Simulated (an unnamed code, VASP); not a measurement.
# CoAs3 in two plane-wave programs, part 2 of 3

One calculation is typed for both programs; each brings its own data sets. How far apart do they land? The two relaxations start from unlike cells of this crystal (the structure described is the unnamed code's start), so only their ends are compared.

VASP 6.6.1 and the unnamed code.

So far: The starting structure; the unnamed code: relaxation of cell and atoms, LDA.

### 3. VASP: relaxation of cell and atoms, LDA

Level of this step: LDA, no spin polarisation; plane waves and PAW (Co, As) (VASP).

Its own start cell and the same functional (in two slightly different forms), mesh and smearing now go to VASP, with its own data sets.

Lines of VASP's logs that name or quote its potential files are left out.

File INCAR:

```
SYSTEM = CoAs3
PREC = Accurate
ENCUT = 600
EDIFF = 1E-07
NELM = 120
ISMEAR = 0
SIGMA = 0.1
LREAL = .FALSE.
ALGO = Normal
GGA = CA
NBANDS = 64
LASPH = .TRUE.
LORBIT = 11
LWAVE = .FALSE.
LCHARG = .FALSE.
ISIF = 3
IBRION = 2
NSW = 80
EDIFFG = -0.005
GGA_COMPAT = .FALSE.
NELMIN = 4
KPAR = 4
```

File POSCAR:

```
CoAs3
1.0
   -4.0488556534      4.0488556534      4.0488556534
    4.0488556534     -4.0488556534      4.0488556534
    4.0488556534      4.0488556534     -4.0488556534
Co As
4 12
Direct
    0.5000000000      0.5000000000      0.5000000000
    0.0000000000      0.0000000000      0.5000000000
    0.5000000000      0.0000000000      0.0000000000
    0.0000000000      0.5000000000      0.0000000000
    0.4929981120      0.1527073261      0.3402907859
    0.8124166622      0.1527073261      0.6597093361
    0.5070018880      0.8472925519      0.6597093361
    0.1875832158      0.8472925519      0.3402906639
    0.3402907859      0.4929981120      0.1527073261
    0.6597093361      0.8124166622      0.1527073261
    0.6597093361      0.5070018880      0.8472925519
    0.3402907859      0.1875834598      0.8472926739
    0.1527073261      0.3402907859      0.4929981120
    0.1527073261      0.6597093361      0.8124166622
    0.8472925519      0.6597093361      0.5070018880
    0.8472926739      0.3402906639      0.1875833378
```

File KPOINTS:

```
Automatic mesh
0
Gamma
6 6 6
0 0 0
```

The projector-augmented-wave data sets are Co and As (LDA family, release 64).

Run with:

```console
$ mpirun -np 4 vasp_std
```

Numbers of over 12 decimals in the logs are rounded to 6 here.

Output:

```text
[banner, memory and clock lines left out]
running    4 mpi-ranks, on    1 nodes
 distrk:  each k-point on    1 cores,    4 groups
 distr:  one band on    1 cores,    1 groups

 POSCAR found type information on POSCAR CoAs
 POSCAR found :  2 types and      16 ions
 LDA part: xc-table for (Slater(with rela. corr.)+CA(PZ))
 , standard interpolation
 POSCAR, INCAR and KPOINTS ok, starting setup
 FFT: planning ... GRIDC
 FFT: planning ... GRID_SOFT
 FFT: planning ... GRID
 WAVECAR not read
 entering main loop
       N       E                     dE             d eps       ncg     rms          rms(c)
DAV:   1     0.783517767866E+03    0.78352E+03   -0.42045E+04  2304   0.162E+03
DAV:   2    -0.537318384055E+01   -0.78889E+03   -0.74986E+03  2360   0.370E+02
DAV:   3    -0.103234380248E+03   -0.97861E+02   -0.90683E+02  2760   0.141E+02
DAV:   4    -0.108905458646E+03   -0.56711E+01   -0.55576E+01  2808   0.325E+01
DAV:   5    -0.109172846728E+03   -0.26739E+00   -0.26679E+00  3208   0.664E+00    0.260E+01
DAV:   6    -0.126905778047E+03   -0.17733E+02   -0.11492E+02  3176   0.131E+02    0.433E+01
DAV:   7    -0.103112776546E+03    0.23793E+02   -0.53817E+01  2920   0.107E+02    0.603E+00
DAV:   8    -0.103991389632E+03   -0.87861E+00   -0.16166E+01  3376   0.194E+01    0.733E+00
DAV:   9    -0.103485828604E+03    0.50556E+00   -0.19064E+00  3128   0.158E+01    0.168E+00
DAV:  10    -0.103488759252E+03   -0.29306E-02   -0.13143E-01  2680   0.145E+00    0.122E+00
DAV:  11    -0.103480612679E+03    0.81466E-02   -0.15673E-02  3384   0.126E+00    0.410E-01
DAV:  12    -0.103480597109E+03    0.15570E-04   -0.18295E-03  2768   0.191E-01    0.236E-01
DAV:  13    -0.103480324757E+03    0.27235E-03   -0.58621E-04  3648   0.284E-01    0.156E-02
DAV:  14    -0.103480338999E+03   -0.14242E-04   -0.16165E-04  2632   0.483E-02    0.145E-02
DAV:  15    -0.103480338595E+03    0.40384E-06   -0.55505E-06  3336   0.187E-02    0.839E-03
DAV:  16    -0.103480338540E+03    0.54833E-07   -0.77923E-07  3096   0.470E-03
   1 F= -.10348034E+03 E0= -.10347958E+03  d E =-.103480E+03
 curvature:   0.00 expect dE= 0.000E+00 dE for cont linesearch  0.000E+00
 trial: gam= 0.00000 g(F)=  0.224E-05 g(S)=  0.123E-03 ort = 0.000E+00 (trialstep = 0.100E+01)
 search vector abs. value=  0.126E-03
 bond charge predicted
       N       E                     dE             d eps       ncg     rms          rms(c)
DAV:   1    -0.103481299681E+03   -0.96109E-03   -0.11449E-02  2744   0.983E-01    0.296E-01
DAV:   2    -0.103486398165E+03   -0.50985E-02   -0.24214E-02  3232   0.214E+00    0.674E-01
DAV:   3    -0.103480260322E+03    0.61378E-02   -0.13385E-02  3064   0.171E+00    0.551E-02
DAV:   4    -0.103480343858E+03   -0.83536E-04   -0.16520E-03  2712   0.124E-01    0.668E-02
DAV:   5    -0.103480282742E+03    0.61116E-04   -0.12144E-04  3360   0.131E-01    0.158E-02
DAV:   6    -0.103480282111E+03    0.63125E-06   -0.22642E-05  2680   0.178E-02    0.853E-03
DAV:   7    -0.103480281224E+03    0.88680E-06   -0.10232E-06  3200   0.105E-02    0.222E-03
DAV:   8    -0.103480281260E+03   -0.35844E-07   -0.58518E-07  2416   0.434E-03
   2 F= -.10348028E+03 E0= -.10347952E+03  d E =0.572804E-04
 trial-energy change:    0.000057  1 .order    0.000025   -0.000126    0.000176
 step:   0.2857(harm=  0.4171)  dis= 0.00003  next Energy=  -103.480356 (dE=-0.172E-04)
 bond charge predicted
       N       E                     dE             d eps       ncg     rms          rms(c)
DAV:   1    -0.103480868416E+03   -0.58719E-03   -0.58645E-03  2736   0.707E-01    0.211E-01
DAV:   2    -0.103483483388E+03   -0.26150E-02   -0.12462E-02  3240   0.153E+00    0.484E-01
DAV:   3    -0.103480340053E+03    0.31433E-02   -0.68522E-03  3096   0.122E+00    0.404E-02
DAV:   4    -0.103480376650E+03   -0.36597E-04   -0.78861E-04  2632   0.843E-02    0.450E-02
DAV:   5    -0.103480348817E+03    0.27832E-04   -0.57556E-05  3336   0.900E-02    0.105E-02
DAV:   6    -0.103480348572E+03    0.24530E-06   -0.10465E-05  2608   0.119E-02    0.581E-03
DAV:   7    -0.103480348150E+03    0.42218E-06   -0.41553E-07  2560   0.659E-03    0.163E-03
DAV:   8    -0.103480348166E+03   -0.16270E-07   -0.28153E-07  1960   0.299E-03
   3 F= -.10348035E+03 E0= -.10347959E+03  d E =-.962609E-05
 curvature:  -0.20 expect dE=-0.386E-06 dE for cont linesearch -0.226E-07
 trial: gam= 0.04568 g(F)=  0.169E-05 g(S)=  0.266E-06 ort =-0.379E-05 (trialstep = 0.857E+00)
 search vector abs. value=  0.187E-05
 reached required accuracy - stopping structural energy minimisation
```

Hardware: 4 MPI ranks of AMD EPYC 9R45 (Zen 5), shared host.

From OUTCAR (step 3):

```text
ion  position               nearest neighbor table
   1  0.500  0.500  0.500-   7 2.29  11 2.29  15 2.29   5 2.29  13 2.29   9 2.29
   2  0.000  0.000  0.500-  15 2.29   8 2.29  10 2.29   6 2.29  12 2.29  13 2.29
   3  0.500  0.000  0.000-   7 2.29  10 2.29  14 2.29  16 2.29  12 2.29   5 2.29
   4  0.000  0.500  0.000-   8 2.29  11 2.29   6 2.29  14 2.29  16 2.29   9 2.29
   5  0.493  0.153  0.340-   1 2.29   3 2.29   8 2.47   6 2.59
   6  0.812  0.153  0.660-   2 2.29   4 2.29   7 2.47   5 2.59
   7  0.507  0.847  0.660-   1 2.29   3 2.29   6 2.47   8 2.59
   8  0.188  0.847  0.340-   2 2.29   4 2.29   5 2.47   7 2.59
   9  0.340  0.493  0.153-   4 2.29   1 2.29  12 2.47  10 2.59
  10  0.660  0.812  0.153-   2 2.29   3 2.29  11 2.47   9 2.59
  11  0.660  0.507  0.847-   1 2.29   4 2.29  10 2.47  12 2.59
  12  0.340  0.188  0.847-   2 2.29   3 2.29   9 2.47  11 2.59
  13  0.153  0.340  0.493-   1 2.29   2 2.29  16 2.47  14 2.59
  14  0.153  0.660  0.812-   3 2.29   4 2.29  15 2.47  13 2.59
  15  0.847  0.660  0.507-   2 2.29   1 2.29  14 2.47  16 2.59
  16  0.847  0.340  0.188-   3 2.29   4 2.29  13 2.47  15 2.59

  LATTYP: Found a body centered cubic cell.
 ALAT       =     8.0977113068

 Subroutine GETGRP returns: Found 24 space group operations
 (whereof 24 operations were pure point group operations)

The static configuration has the point symmetry T_h .

 Found     18 irreducible k-points:

   k-points           NKPTS =     18   k-points in BZ     NKDIM =     18   number of bands    NBANDS=     64

   dimension x,y,z NGX =    56 NGY =   56 NGZ =   56
   dimension x,y,z NGXF=   112 NGYF=  112 NGZF=  112

   ENCUT  =  600.0 eV  44.10 Ry    6.64 a.u.  14.01 14.01 14.01*2*pi/ulx,y,z

   NELECT =      96.0000    total number of electrons

 k-points in reciprocal lattice and weights: Automatic mesh
   0.00000000  0.00000000  0.00000000       0.005
   0.16666667  0.00000000  0.00000000       0.056
   0.33333333  0.00000000  0.00000000       0.056
   0.50000000  0.00000000  0.00000000       0.028
   0.16666667  0.16666667  0.00000000       0.111
   0.33333333  0.16666667  0.00000000       0.111
   0.50000000  0.00000000 -0.33333333       0.111
   0.33333333  0.33333333  0.00000000       0.037
   0.16666667  0.16666667  0.16666667       0.037
[...]
0.50000000  0.50000000  0.33333333       0.056
   0.50000000  0.50000000  0.50000000       0.005

 average (electrostatic) potential at core
       1 -81.2964       2 -81.2964       3 -81.2964       4 -81.2964       5 -51.1894
       6 -51.1894       7 -51.1894       8 -51.1894       9 -51.1894      10 -51.1894
      11 -51.1894      12 -51.1894      13 -51.1894      14 -51.1894      15 -51.1894
      16 -51.1894

 E-fermi :   7.3306

 k-point     1 :       0.0000    0.0000    0.0000
  band No.  band energies     occupation
    ...
     43       5.8005      2.00000
     44       5.8005      2.00000
     45       6.0602      2.00000
     46       6.0602      2.00000
     47       6.2819      2.00000
     48       7.4261      0.17707
     49       7.4261      0.17707
     50       7.4261      0.17706
     51       7.4381      0.12867
     52       7.7193      0.00000
    ...

 k-point     2 :       0.1667    0.0000    0.0000
  band No.  band energies     occupation
    ...
     44       5.7055      2.00000
     45       5.9723      2.00000
     46       6.0858      2.00000
     47       6.2448      2.00000
     48       6.7741      2.00000
     49       7.5042      0.01407
     50       7.6722      0.00000
     51       7.8154      0.00000
     52       7.9925      0.00000
     53       8.0257      0.00000
    ...

 k-point     3 :       0.3333    0.0000    0.0000
  band No.  band energies     occupation
    ...
     44       5.8537      2.00000
     45       5.9637      2.00000
     46       6.1297      2.00000
     47       6.2052      2.00000
     48       6.3137      2.00000
     49       7.5073      0.01245
     50       7.8831      0.00000
     51       8.2708      0.00000
     52       8.3004      0.00000
     53       8.4516      0.00000
    ...

  Total        0.0054224      0.0054224      0.0054224      0.0000000     -0.0000000      0.0000000
  in kB        0.0327325      0.0327325      0.0327325      0.0000000     -0.0000000      0.0000000
  external PRESSURE =       0.0327325 kB  Pullay stress =       0.0000000 kB

  energy-cutoff  :      600.00
  volume of cell :      265.42
      direct lattice vectors                 reciprocal lattice vectors
    -4.048448358  4.048448358  4.048448358     0.000000000  0.123504107  0.123504107
     4.048448358 -4.048448358  4.048448358     0.123504107  0.000000000  0.123504107
     4.048448358  4.048448358 -4.048448358     0.123504107  0.123504107  0.000000000

 POSITION                                       TOTAL-FORCE (eV/Angst)
 -----------------------------------------------------------------------------------
      2.02422      2.02422      2.02422        -0.000000     -0.000000     -0.000000
      2.02422      2.02422     -2.02422        -0.000000     -0.000000     -0.000000
     -2.02422      2.02422      2.02422        -0.000000     -0.000000      0.000000
      2.02422     -2.02422      2.02422        -0.000000     -0.000000      0.000000
      0.00000      2.75527      1.23645         0.000000     -0.001702     -0.000124
     -0.00000      5.34163      1.23645         0.000000      0.001702     -0.000124
      4.04845      1.29318      2.81199        -0.000000      0.001702      0.000124
      4.04845     -1.29318      2.81199        -0.000000     -0.001702      0.000124
      1.23645      0.00000      2.75527        -0.000124      0.000000     -0.001702
      1.23645     -0.00000      5.34163        -0.000124     -0.000000      0.001702
      2.81199      4.04845      1.29318         0.000124     -0.000000      0.001702
      2.81199      4.04845     -1.29318         0.000124     -0.000000     -0.001702
      2.75527      1.23645      0.00000        -0.001702     -0.000124      0.000000
      5.34163      1.23645     -0.00000         0.001702     -0.000124     -0.000000
      1.29318      2.81199      4.04845         0.001702      0.000124     -0.000000
     -1.29318      2.81199      4.04845        -0.001702      0.000124     -0.000000
 -----------------------------------------------------------------------------------
    total drift:                               -0.000001     -0.000091     -0.000092

  FREE ENERGIE OF THE ION-ELECTRON SYSTEM (eV)
  ---------------------------------------------------
  free  energy   TOTEN  =      -103.4803481661 eV

  energy  without entropy=     -103.4788339556  energy(sigma->0) =     -103.47959106

 reached required accuracy - stopping structural energy minimisation

 total charge
# of ion       s       p       d       tot
------------------------------------------
    1        0.482   0.690   7.528   8.700
    2        0.482   0.690   7.528   8.700
    3        0.482   0.690   7.528   8.700
    4        0.482   0.690   7.528   8.700
    5        1.253   1.465   0.078   2.795
    6        1.253   1.465   0.078   2.795
    7        1.253   1.465   0.078   2.795
    8        1.253   1.465   0.078   2.795
    9        1.253   1.465   0.078   2.795
   10        1.253   1.465   0.078   2.795
   11        1.253   1.465   0.078   2.795
   12        1.253   1.465   0.078   2.795
   13        1.253   1.465   0.078   2.795
   14        1.253   1.465   0.078   2.795
   15        1.253   1.465   0.078   2.795
   16        1.253   1.465   0.078   2.795
--------------------------------------------------
tot         16.962  20.339  31.043  68.343

[... 3 further parts left out ...]
```

This run has no spin polarisation, so a moment on Co, if there is one, isn't seen.

### 4. Side by side

Known differences besides the potentials themselves: the two LDA forms differ slightly; the data sets hold 248 valence electrons in the unnamed code (on its default PAW (the set named soft_2) files) and 96 in VASP; the cutoff is 420 eV in the unnamed code and 600 eV in VASP; VASP's log shows a relativistic correction to its local exchange, the unnamed code's none. Total energies have different zeros and are not compared.

The two programs side by side:

| quantity | unnamed code | VASP | difference |
| --- | --- | --- | --- |
| volume (Å³) | 264.68 | 265.42 | -0.28 % |
| edge a after relaxation, in the typed setting (Å) | 7.006 | 7.012 | -0.09 % |

### 5. The unnamed code: relaxation of cell and atoms, PBE

The relaxed volume is the usual yardstick between codes: in a stiff, nearly cubic crystal its relative difference is about their pressure difference at one cell divided by the bulk modulus.

The two relaxations start from unlike cells of this crystal, so only their ends are compared.

File input.yaml:

```yaml
crystal:
  lattice:
    - [-4.0975, 4.0975, 4.0975]
    - [4.0975, -4.0975, 4.0975]
    - [4.0975, 4.0975, -4.0975]
  atoms:
    - { symbol: Co, position: [0.5, 0.5, 0.5] }
    - { symbol: Co, position: [0.0, 0.0, 0.5] }
    - { symbol: Co, position: [0.5, 0.0, 0.0] }
    - { symbol: Co, position: [0.0, 0.5, 0.0] }
    - { symbol: As, position: [0.4934, 0.1503, 0.3431] }
    - { symbol: As, position: [0.8072, 0.1503, 0.6569] }
    - { symbol: As, position: [0.5066, 0.8497, 0.6569] }
    - { symbol: As, position: [0.1928, 0.8497, 0.3431] }
    - { symbol: As, position: [0.3431, 0.4934, 0.1503] }
    - { symbol: As, position: [0.6569, 0.8072, 0.1503] }
    - { symbol: As, position: [0.6569, 0.5066, 0.8497] }
    - { symbol: As, position: [0.3431, 0.1928, 0.8497] }
    - { symbol: As, position: [0.1503, 0.3431, 0.4934] }
    - { symbol: As, position: [0.1503, 0.6569, 0.8072] }
    - { symbol: As, position: [0.8497, 0.6569, 0.5066] }
    - { symbol: As, position: [0.8497, 0.3431, 0.1928] }
kpoints:
  mp_grid: { grid: [6, 6, 6] }
hamiltonian:
  xc: pbe
scf:
  occupations: { method: gaussian, width: 0.1 }
output:
  forces: true
  stress: true
  eigenvalues: true
relax:
  adjacent_minimum: "off"
  f_tol: 0.005
  max_steps: 60
  cell: { stress_tol: 0.03 }
```

Run with:

```console
$ dft run input.yaml --threads 8 --pin off --max-ram 16384MiB --backend cpu --events-out ev --progress --plain --runs-dir out
```

Output:

```text
[...]
Crystal: 16 atoms, lattice volume = 275.180 Å³
Basis set: ecut = 420 eV, 5425 PW (Γ), exchange–correlation on 96×96×96 points (8 copies of the dense FFT grid, shifted against one another)
Bands: 149, of which v1, the nominal top of the filled ones, is band 124 counted from 1 (123 counted from 0)
Symmetry: 24 space group operations
[...]
k-points: 18 of 216
[...]
- { symbol: As, position: [0.506917, 0.848272, 0.658645] }
    - { symbol: As, position: [0.189627, 0.848272, 0.341355] }
    - { symbol: As, position: [0.341355, 0.493083, 0.151728] }
    - { symbol: As, position: [0.658645, 0.810373, 0.151728] }
    - { symbol: As, position: [0.658645, 0.506917, 0.848272] }
    - { symbol: As, position: [0.341355, 0.189627, 0.848272] }
    - { symbol: As, position: [0.151728, 0.341355, 0.493083] }
    - { symbol: As, position: [0.151728, 0.658645, 0.810373] }
    - { symbol: As, position: [0.848272, 0.658645, 0.506917] }
    - { symbol: As, position: [0.848272, 0.341355, 0.189627] }
[key lines of the parts left out:]
P = ⅓ Tr σ = 0.0197 GPa (0.197 kbar)
```

Elapsed: 47 s, on 8 threads of Arm Neoverse V1, shared host; peak memory 2.1 GiB.

(Continued in part 3 of 3.)

[Lines on the potential files, build, host, timing and source positions are cut from VASP's logs without a mark.]

[Logs are printed without paths, hosts, clocks, repeated set-up lines and the standing remarks that a program may print on its own settings, such as how far it seeks lower states.]

[Hosts, paths, dates, database ids (printed as entryN), source tags and the programs' standing remarks are cut or masked in the printed files.]

[VASP runs that did not converge can be left out without a line of their own.]
